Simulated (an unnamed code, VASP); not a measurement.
**AlCo in two plane-wave programs**

One calculation is typed for both programs; each brings its own data sets. How far apart do they land? The structure shown is the end of the unnamed-code relaxation below.

Program: the unnamed code. Level of theory: plane waves, with VASP 6.6.1 beside it; LDA. Results are calculated unless marked as measured.

### Step 1. The starting structure

The structure is orthorhombic, space group Cmmm (No. 65). The conventional cell has a = 3.832 Å, b = 3.951 Å, c = 2.840 Å, α = 90.00°, β = 90.00°, γ = 90.00°. Nearest to Al lie 8 Co at 2.38 to 2.43 Å. Co has 8 Al at 2.38 to 2.43 Å nearest. Farther neighbours are not listed.

### Step 2. The unnamed code: relaxation, LDA

The unnamed code runs on its PAW soft_1 files.

This run makes the geometry at which the two programs are then compared.

Input file input.yaml:

```yaml
crystal:
  lattice:
    - [2.751738173, -0.042203988, 0.0]
    - [-0.042203988, 2.751738173, 0.0]
    - [0.0, 0.0, 2.8228245306]
  atoms:
    - { symbol: Al, position: [0.0, 0.0, 0.0] }
    - { symbol: Co, position: [0.5, 0.5, 0.5] }
  conventional_axes: [[1, 1, 0], [-1, 1, 0], [0, 0, 1]]
kpoints:
  mp_grid: { grid: [16, 16, 16] }
hamiltonian:
  xc: lda
  pseudopotentials: { kind: paw, paw: { folder: soft_1 }, xc_functional: pbe }
scf:
  occupations: { method: methfessel_paxton, width: 0.2 }
output:
  forces: true
  stress: true
  eigenvalues: true
relax:
  adjacent_minimum: "off"
  f_tol: 0.001
  max_steps: 60
  cell: { stress_tol: 0.01, fix: [a, angles] }
```

Started as:

```
$ dft run input.yaml --threads 4 --pin off --max-ram 10240MiB --backend cpu --events-out ev --progress --plain --runs-dir out
```

Numbers of over 12 decimals in the logs are rounded to 6 here.

What it wrote:

```text
Engine: dft, aarch64-unknown-linux-gnu
Pseudopotentials: kind: paw
Pseudopotential: Al, paw, valence charge 3, recommended cutoff 420 eV (normal), soft_1/Al.paw
Pseudopotential: Co, paw, valence charge 17, recommended cutoff 420 eV (normal), soft_1/Co.paw
Functional definition: SPW92
  exchange = slater_x
  correlation = pw_c
Crystal: 2 atoms, lattice volume = 21.370 Å³
Basis set: ecut = 420 eV, 429 PW (Γ)
Bands: 14, of which v1, the nominal top of the filled ones, is band 10 counted from 1 (9 counted from 0)
Symmetry: 8 space group operations
Space group: Cmmm (ITA 65), of the structure as read, at distance tolerance 2.8e-5 Å
k-points: 657 of 4096
Non-local potential: Al, projectors of the file, l = 0: 2, l = 1: 2, l = 2: 1
Non-local potential: Co, projectors of the file, l = 0: 3, l = 1: 2, l = 2: 3, l = 3: 1
PAW form: soft (Blöchl's): semilocal exchange-correlation on the pseudo side does not see the compensation charge
PAW frozen core: Al, regenerated for the run's functional, and the local potential with it (the file was generated under x = pbe(κ = 0.804, μ = 0.219515), c = pbe(β = 0.066725))
PAW frozen core: Co, regenerated for the run's functional, and the local potential with it (the file was generated under x = pbe(κ = 0.804, μ = 0.219515), c = pbe(β = 0.066725))
PAW one-centre angular grid: Al, 110 points (default); XC on 64 Gauss nodes
PAW one-centre angular grid: Co, 590 points (default); XC on 64 Gauss nodes
Initial density: superposition of atomic densities (chi_scale 0.1, normalization cell, long waves kept (reshape's long-wave potential 0.00 eV rms))
Initial wavefunctions: pseudopotential atomic-orbital guess
Functional: x = slater, c = lda
SCF iter   1: F=—  HF=-5577.222228 eV  |F-HF|=—  |Δ(HF+E_count)|=         —  Δρ=6.72e-2  dr2=8.49e-1  ethr=3.10e-3  ⟨swp⟩=4.1  Hψ=42040  notcnv=0
preconditioner: auto → none  [metal: Δε(μ)=0.002 eV  Ē_g=9.064 eV  σ=0.200 eV  W_gap=0.01  n_scr=6 (ndim 8)  ℏωp=27.8 eV  f_vac=0.000  D(μ)=0.82/eV (n_scr^D=6)  sad-step TF]
SCF iter   2: F=—  HF=-5577.182283 eV  |F-HF|=—  |Δ(HF+E_count)|=   3.99e-2  S|Δr|=    0.00e0  Δρ=7.64e-2  dr2=1.10e0  ethr=3.10e-3  ⟨swp⟩=1.0  Hψ=14462  notcnv=0
SCF iter   3: F=—  HF=-5576.988227 eV  |F-HF|=—  |Δ(HF+E_count)|=   1.94e-1  S|Δr|=    0.00e0  Δρ=1.49e-2  dr2=3.85e-2  ethr=3.10e-3  ⟨swp⟩=2.2  Hψ=12632  notcnv=0
SCF iter   4: F=—  HF=-5576.980240 eV  |F-HF|=—  |Δ(HF+E_count)|=   7.99e-3  S|Δr|=    0.00e0  Δρ=6.10e-4  dr2=1.79e-5  ethr=1.93e-4  ⟨swp⟩=1.1  Hψ=14076  notcnv=0  defer=12
SCF iter   5: F=—  HF=-5576.980264 eV  |F-HF|=—  |Δ(HF+E_count)|=   2.42e-5  S|Δr|=    0.00e0  Δρ=2.83e-4  dr2=8.45e-6  ethr=8.94e-8  ⟨swp⟩=2.0  Hψ=15879  notcnv=0  defer=12
SCF iter   6: F=-5576.980262 eV  HF=-5576.980262 eV  |F-HF|=6.26e-8  |Δ(HF+E_count)|=   2.29e-6  S|Δr|=    0.00e0  Δρ=2.70e-5  dr2=6.04e-8  ethr=5.00e-10  ⟨swp⟩=4.9  Hψ=47961  notcnv=0
SCF 1 converged in 6 iterations: F = -5576.980262 eV  dr2 = 6.04e-8
  greatest PAW one-centre occupation: 1.002 electrons in one spin orbital (limit 2), on the Co atom at site 1 (counted from 0), in its partial waves of l = 1
relax step   1: F+E_penalty+E_count = -5576.98026180 eV  Δ(F+E_penalty+E_count) = +0.000e0 eV  max|allowed force component| = 1.913e-29 eV/Å  Δτ_max = 0.0000 Å  P = +4.560 GPa  Ω = 21.370 Å³  fix = [a, alpha, beta, gamma]  reactions: a +10.926 GPa  (6 SCF iters, dr2 threshold 1.00e-7 eV, accepted)
[...]
relax step   2: F+E_penalty+E_count = -5576.98077454 eV  Δ(F+E_penalty+E_count) = -5.127e-4 eV  max|allowed force component| = 1.049e-28 eV/Å  Δτ_max = 0.0000 Å  P = +3.923 GPa  Ω = 21.433 Å³  energy of the carried Pulay correction = -2.812e-5 eV  fix = [a, alpha, beta, gamma]  reactions: a +10.367 GPa  (3 SCF iters, dr2 threshold 2.00e-7 eV, accepted)
[...]
relax step   3: F+E_penalty+E_count = -5576.98095504 eV  Δ(F+E_penalty+E_count) = -1.805e-4 eV  max|allowed force component| = 0.000e0 eV/Å  Δτ_max = 0.0000 Å  P = +3.256 GPa  Ω = 21.500 Å³  energy of the carried Pulay correction = -5.796e-5 eV  fix = [a, alpha, beta, gamma]  reactions: a +9.755 GPa  (3 SCF iters, dr2 threshold 2.00e-7 eV, accepted)
[...]
relax step   4: F+E_penalty+E_count = -5576.98095484 eV  Δ(F+E_penalty+E_count) = +1.998e-7 eV  max|allowed force component| = 1.558e-28 eV/Å  Δτ_max = 0.0000 Å  P = +3.245 GPa  Ω = 21.501 Å³  energy of the carried Pulay correction = -5.840e-5 eV  fix = [a, alpha, beta, gamma]  reactions: a +9.740 GPa  (4 SCF iters, dr2 threshold 1.06e-9 eV, accepted)
[...]
relax step   5: F+E_penalty+E_count = -5576.98101322 eV  Δ(F+E_penalty+E_count) = -5.838e-5 eV  max|allowed force component| = 1.498e-28 eV/Å  Δτ_max = 0.0000 Å  P = +3.249 GPa  Ω = 21.501 Å³  fix = [a, alpha, beta, gamma]  reactions: a +9.741 GPa  stress off target by 5.83e-3 GPa on what of the cell is left free  SCF on the basis re-selected at this cell (its energy is not comparable with the rows above)  (5 SCF iters)
basis re-selected at this cell: Δ(F+E_penalty+E_count) = -5.838e-5 eV, ΔP = +0.003 GPa vs the last step (what re-selecting the basis moved, of the pressure what is left beyond the Pulay correction that the steps carried, after the strain that the cell walked since its last selection, with what the two solves' SCF thresholds leave and, on support functions, any second-order correction that the steps lacked; it is no m [...]
SCF converged after 5 iterations
Stability not checked: this state was not tested for a lower state beside it, because cold or Methfessel-Paxton smearing, or corrected tetrahedra, fill the levels in a way that the test cannot read (fill_not_monotonic; see scf.lower_state_search)
Free energy (F): -5576.981013 eV
Harris-Foulkes:  -5576.981013 eV  (|F-HF|=9.09e-13)
Internal energy: -5576.980751 eV  (E = F + TS)
E sigma→0 (E₀):  -5576.980948 eV
Entropy (-TS):   -0.000262 eV (-0.131 meV/atom)
Fermi energy:    15.413436 eV
--- Per-component energies (eV) ---
  E_band       = -264.143240
  E_kinetic    = 325.415235
  E_local      = -3407.604828  (includes V_loc(G=0)·N_el)
  E_nonlocal   = 454.020684
  E_hartree    = 1543.059059
  E_xc         = -132.741916
  E_vxc        = -152.643809  (∫ρ·V_xc dr)
  E_paw        = -1959.122010  (= ΣΔE_a)
  E_vpaw       = -569.448635  (= ΣTr[D̂ρ^β])
  E_aug_tail   = -0.000026  (compensation charges beyond the density's cutoff)
  E_ewald      = -2400.480917
  E_core_change = 0.473968  (= ΣΔE_core)
  E_smearing   = -0.000262  (= −TS)
  E_closure    = -0.000000  (closes the sum)
  Σ components = -5576.981013   (vs F -5576.981013, Δ=0.00e0)
--- Forces (eV/Å), atoms counted from 1 ---
  atom   1  Al     0.00000000     0.00000000     0.00000000
  atom   2  Co    -0.00000000    -0.00000000     0.00000000
  max |Σ_I F_I| component: 2.81e-28 eV/Å
--- Stress (GPa, compression-positive) ---
        4.870082       4.871226      -0.000000
        4.871226       4.870082      -0.000000
       -0.000000      -0.000000       0.005830
  P = ⅓ Tr σ = 3.2487 GPa (32.487 kbar)
--- Band table (eV; the first three rows and the last of 657) ---
  k-point 0: bands = [... 6 lower, 12.1280, 14.4610, 14.5615, 14.6349, 20.9535, 22.0862, 22.2482, 24.3903]
  k-point 1: bands = [... 6 lower, 12.1485, 14.4212, 14.5238, 14.6390, 20.3014, 22.1912, 22.3494, 24.6125]
  k-point 2: bands = [... 6 lower, 12.2075, 14.3115, 14.4196, 14.6506, 19.0588, 22.4959, 22.6439, 24.5521]
  k-point 656: bands = [... 6 lower, 11.2344, 15.1385, 15.2602, 17.6395, 17.7141, 18.1365, 20.2052, 20.9581]
--- Relaxed structure (4 steps of the walk, 4 accepted, 1 SCFs on fresh bases) ---
  F+E_penalty+E_count = -5576.98101322 eV   max|allowed force component| = 1.498e-28 eV/Å   (the final SCF, on the basis selected at the relaxed cell)
  cell:  # Å, volume = 21.5014 Å³
    - [2.751635, -0.042100, 0.0]
    - [-0.042100, 2.751635, 0.0]
    - [0.0, 0.0, 2.840455]
  atoms:
    - { symbol: Al, position: [0, 0, 0] }
    - { symbol: Co, position: [0.5, 0.5, 0.500000] }
```

Run time: 11 s. Hardware: 4 threads of Arm Neoverse V2, shared host; peak memory 0.49 GiB.

In the SCF lines HF is the Harris–Foulkes energy and dr2 the Hartree energy of the density residual, in eV; the loop may stop once dr2 is under the threshold and the program's other checks hold. Hψ counts applications of the Hamiltonian.

### Step 3. VASP: single point, LDA, pair 1

The same cell, functional (in two slightly different forms), mesh and smearing now go to VASP, with its own data sets.

Lines of VASP's logs that name or quote its potential files are left out.

Input file INCAR:

```
SYSTEM = AlCo
PREC = Accurate
ENCUT = 600
EDIFF = 1E-06
NELM = 120
ISMEAR = 1
SIGMA = 0.2
LREAL = .FALSE.
ALGO = Normal
GGA = CA
NBANDS = 12
LASPH = .TRUE.
LORBIT = 11
LWAVE = .FALSE.
LCHARG = .FALSE.
ISIF = 2
GGA_COMPAT = .FALSE.
KPAR = 2
```

Input file POSCAR:

```
AlCo
1.0
    2.7516345615     -0.0421003765      0.0000000000
   -0.0421003765      2.7516345615      0.0000000000
    0.0000000000      0.0000000000      2.8404546504
Al Co
1 1
Direct
    0.0000000000      0.0000000000      0.0000000000
    0.5000000000      0.5000000000      0.5000000000
```

Input file KPOINTS:

```
Automatic mesh
0
Gamma
16 16 16
0 0 0
```

PAW data sets: Al and Co (LDA family, release 64).

Started as:

```
$ mpirun -np 2 vasp_std
```

What it wrote:

```text
[banner, memory and clock lines left out]
running    2 mpi-ranks, on    1 nodes
 distrk:  each k-point on    1 cores,    2 groups
 distr:  one band on    1 cores,    1 groups

 POSCAR found type information on POSCAR AlCo
 POSCAR found :  2 types and       2 ions
 LDA part: xc-table for (Slater(with rela. corr.)+CA(PZ))
 , standard interpolation
 POSCAR, INCAR and KPOINTS ok, starting setup
 FFT: planning ... GRIDC
 FFT: planning ... GRID_SOFT
 FFT: planning ... GRID
 WAVECAR not read
 entering main loop
       N       E                     dE             d eps       ncg     rms          rms(c)
DAV:   1     0.395853010795E+02    0.39585E+02   -0.59260E+03 16012   0.122E+03
DAV:   2    -0.135836032816E+02   -0.53169E+02   -0.49017E+02 16040   0.195E+02
DAV:   3    -0.153237811252E+02   -0.17402E+01   -0.17231E+01 18984   0.416E+01
DAV:   4    -0.153493692853E+02   -0.25588E-01   -0.25580E-01 17652   0.451E+00
DAV:   5    -0.153501323507E+02   -0.76307E-03   -0.76304E-03 19244   0.860E-01    0.129E+01
DAV:   6    -0.174682068738E+02   -0.21181E+01   -0.54628E+01 17668   0.105E+02    0.160E+01
DAV:   7    -0.137443869105E+02    0.37238E+01   -0.25626E+01 17768   0.670E+01    0.202E+00
DAV:   8    -0.137023474692E+02    0.42039E-01   -0.18485E-01 17276   0.355E+00    0.112E+00
DAV:   9    -0.136879200115E+02    0.14427E-01   -0.21100E-02 21820   0.186E+00    0.290E-01
DAV:  10    -0.136874461149E+02    0.47390E-03   -0.37859E-04 17808   0.162E-01    0.139E-01
DAV:  11    -0.136874291289E+02    0.16986E-04   -0.16787E-05 19812   0.391E-02    0.974E-03
DAV:  12    -0.136874280668E+02    0.10620E-05   -0.15843E-06 12676   0.136E-02    0.634E-03
DAV:  13    -0.136874280402E+02    0.26643E-07   -0.21742E-07  9300   0.568E-03
   1 F= -.13687428E+02 E0= -.13687361E+02  d E =-.200869E-03
```

From OUTCAR (step 3):

```text
ion  position               nearest neighbor table
   1  0.000  0.000  0.000-   2 2.38   2 2.38   2 2.38   2 2.38   2 2.43   2 2.43   2 2.43   2 2.43

  LATTYP: Found a base centered orthorhombic cell.
 ALAT       =     3.8318599921
 B/A-ratio  =     1.0310757301
 C/A-ratio  =     0.7412730779

 Subroutine GETGRP returns: Found  8 space group operations
 (whereof  8 operations were pure point group operations)

The static configuration has the point symmetry D_2h.

 Found    657 irreducible k-points:

   k-points           NKPTS =    657   k-points in BZ     NKDIM =    657   number of bands    NBANDS=     12

   dimension x,y,z NGX =    24 NGY =   24 NGZ =   24
   dimension x,y,z NGXF=    48 NGYF=   48 NGZF=   48

   ENCUT  =  600.0 eV  44.10 Ry    6.64 a.u.   5.50  5.50  5.67*2*pi/ulx,y,z

   NELECT =      12.0000    total number of electrons

 k-points in reciprocal lattice and weights: Automatic mesh
   0.00000000  0.00000000  0.00000000       0.000
   0.06250000 -0.00000000  0.00000000       0.001
   0.12500000 -0.00000000  0.00000000       0.001
   0.18750000 -0.00000000  0.00000000       0.001
   0.25000000 -0.00000000  0.00000000       0.001
   0.31250000 -0.00000000  0.00000000       0.001
   0.37500000 -0.00000000  0.00000000       0.001
   0.43750000  0.00000000  0.00000000       0.001
   0.50000000 -0.00000000  0.00000000       0.000
[...]
-0.43750000  0.43750000  0.50000000       0.000
   0.50000000  0.50000000  0.50000000       0.000

 average (electrostatic) potential at core
       1 -66.4125       2 -76.7841

 E-fermi :  11.2897

 k-point     1 :       0.0000    0.0000    0.0000
  band No.  band energies     occupation
    ...
      2       7.9589      2.00000
      3       8.0185      2.00000
      4      10.3343      2.00000
      5      10.4348      2.00000
      6      10.5079      2.00000
      7      16.8501      0.00000
      8      17.9818      0.00000
      9      18.1439      0.00000
     10      20.3118      0.00000
     11      20.5618      0.00000
    ...

 k-point     2 :       0.0625   -0.0000    0.0000
  band No.  band energies     occupation
    ...
      2       7.9758      2.00000
      3       8.0253      2.00000
      4      10.3032      2.00000
      5      10.4188      2.00000
      6      10.4641      2.00000
      7      16.9674      0.00000
      8      17.2122      0.00000
      9      18.1754      0.00000
     10      20.3410      0.00000
     11      21.2894      0.00000
    ...

 k-point     3 :       0.1250   -0.0000    0.0000
  band No.  band energies     occupation
    ...
      2       7.9822      2.00000
      3       8.0714      2.00000
      4      10.1789      2.00000
      5      10.3434      2.00000
      6      10.4156      2.00000
      7      15.7791      0.00000
      8      17.3049      0.00000
      9      18.4829      0.00000
     10      20.3078      0.00000
     11      22.4846      0.00000
    ...

  Total        0.7036843      0.7036843      0.0510962      0.6544498      0.0000000      0.0000000
  in kB       52.4349399     52.4349399      3.8074276     48.7662371      0.0000000      0.0000000
  external PRESSURE =      36.2257691 kB  Pullay stress =       0.0000000 kB

  energy-cutoff  :      600.00
  volume of cell :       21.50
      direct lattice vectors                 reciprocal lattice vectors
     2.751634561 -0.042100377  0.000000000     0.363505446  0.005561682  0.000000000
    -0.042100377  2.751634561  0.000000000     0.005561682  0.363505446  0.000000000
     0.000000000  0.000000000  2.840454650     0.000000000  0.000000000  0.352056316

 POSITION                                       TOTAL-FORCE (eV/Angst)
 -----------------------------------------------------------------------------------
      0.00000      0.00000      0.00000         0.000000      0.000000      0.000000
      1.35477      1.35477      1.42023        -0.000000      0.000000      0.000000
 -----------------------------------------------------------------------------------
    total drift:                                0.000000     -0.000000     -0.000000

  FREE ENERGIE OF THE ION-ELECTRON SYSTEM (eV)
  ---------------------------------------------------
  free  energy   TOTEN  =       -13.6874280402 eV

  energy  without entropy=      -13.6872271709  energy(sigma->0) =      -13.68736108

 total charge
# of ion       s       p       d       tot
------------------------------------------
    1        0.410   0.468   0.000   0.878
    2        0.467   0.565   7.592   8.624
--------------------------------------------------
tot          0.877   1.033   7.592   9.502

[... 3 further parts left out ...]
```

The run ends at a pressure of 3.62 GPa.

### Step 4. Comparison

Known differences besides the potentials themselves: the two LDA forms differ slightly; the data sets hold 20 valence electrons in the unnamed code (on its PAW soft_1 files) and 12 in VASP; the cutoff is 420 eV in the unnamed code and 600 eV in VASP; VASP's log shows a relativistic correction to its local exchange, the unnamed code's none; the unnamed code's pressure holds a Pulay correction, VASP's none. Total energies have different zeros and are not compared.

Both answers:

```tsv
quantity	unnamed code	VASP	difference
pressure (GPa)	3.25	3.62	-0.37
```

### Step 5. The unnamed code: relaxation, LDA

This run makes the geometry at which the two programs are then compared. The cell compared in this pair holds 21.42 Å³, against 21.50 Å³ for the pair before.

The structure compared here is the end of the unnamed-code relaxation.

input.yaml, as its differences from that of step 2:

```diff
@@ -2,5 +2,5 @@
   lattice:
-    - [2.751738173, -0.042203988, 0.0]
-    - [-0.042203988, 2.751738173, 0.0]
-    - [0.0, 0.0, 2.8228245306]
+    - [2.7376678905, -0.0560670476, 0.0]
+    - [-0.0560670476, 2.7376678905, 0.0]
+    - [0.0, 0.0, 2.8404546504]
   atoms:
```

Started as:

```
$ dft run input.yaml --threads 4 --pin off --max-ram 10240MiB --backend cpu --events-out ev --progress --plain --runs-dir out
```

What it wrote:

```text
[...]
Crystal: 2 atoms, lattice volume = 21.280 Å³
Basis set: ecut = 420 eV, 429 PW (Γ)
Bands: 14, of which v1, the nominal top of the filled ones, is band 10 counted from 1 (9 counted from 0)
Symmetry: 8 space group operations
[...]
k-points: 657 of 4096
[...]
k-point 656: bands = [... 6 lower, 11.3131, 15.1851, 15.3551, 17.6461, 17.7252, 18.3210, 20.3470, 20.9404]
--- Relaxed structure (4 steps of the walk, 4 accepted, 1 SCFs on fresh bases) ---
[...]
cell:  # Å, volume = 21.4215 Å³
    - [2.737509, -0.055908, 0.0]
    - [-0.055908, 2.737509, 0.0]
    - [0.0, 0.0, 2.859692]
  atoms:
    - { symbol: Al, position: [0, 0, 0.0] }
    - { symbol: Co, position: [0.5, 0.5, 0.5] }
[key lines of the parts left out:]
SCF converged after 5 iterations
Free energy (F): -5576.965235 eV
Fermi energy:    15.450005 eV
P = ⅓ Tr σ = 4.3308 GPa (43.308 kbar)
```

Wall time 11 s (4 threads of Arm Neoverse V2, shared host); peak memory 0.5 GiB.

### Step 6. VASP: single point, LDA, pair 2

The same cell, functional (in two slightly different forms), mesh and smearing now go to VASP, with its own data sets.

INCAR is that of step 3.

Input file POSCAR:

```
AlCo
1.0
    2.7375087918     -0.0559079489      0.0000000000
   -0.0559079489      2.7375087918      0.0000000000
    0.0000000000      0.0000000000      2.8596917852
Al Co
1 1
Direct
    0.0000000000      0.0000000000      0.0000000000
    0.5000000000      0.5000000000      0.5000000000
```

KPOINTS is that of step 3.

Started as:

```
$ mpirun -np 2 vasp_std
```

What it wrote:

```text
[... set-up lines as in an earlier step ...]
 entering main loop
       N       E                     dE             d eps       ncg     rms          rms(c)
DAV:   1     0.399633617112E+02    0.39963E+02   -0.59631E+03 15924   0.122E+03
DAV:   2    -0.135090833912E+02   -0.53472E+02   -0.49354E+02 16164   0.195E+02
DAV:   3    -0.153026233186E+02   -0.17935E+01   -0.17766E+01 18960   0.422E+01
DAV:   4    -0.153286026403E+02   -0.25979E-01   -0.25970E-01 17780   0.455E+00
[...]
DAV:  11    -0.136714248778E+02    0.17929E-04   -0.18689E-05 19712   0.435E-02    0.117E-02
DAV:  12    -0.136714237113E+02    0.11665E-05   -0.16775E-06 13320   0.141E-02    0.593E-03
DAV:  13    -0.136714236816E+02    0.29691E-07   -0.19833E-07  9312   0.485E-03
   1 F= -.13671424E+02 E0= -.13671031E+02  d E =-.117918E-02
```

[end of part 1 of 2]

[Lines on the potential files, build, host, timing and source positions are cut from VASP's logs without a mark.]

[Logs are printed without paths, hosts, clocks, repeated set-up lines and the standing remarks that a program may print on its own settings, such as how far it seeks lower states.]

[Hosts, paths, dates, database ids (printed as entryN), source tags and the programs' standing remarks are cut or masked in the printed files.]

[VASP runs that did not converge can be left out without a line of their own.]
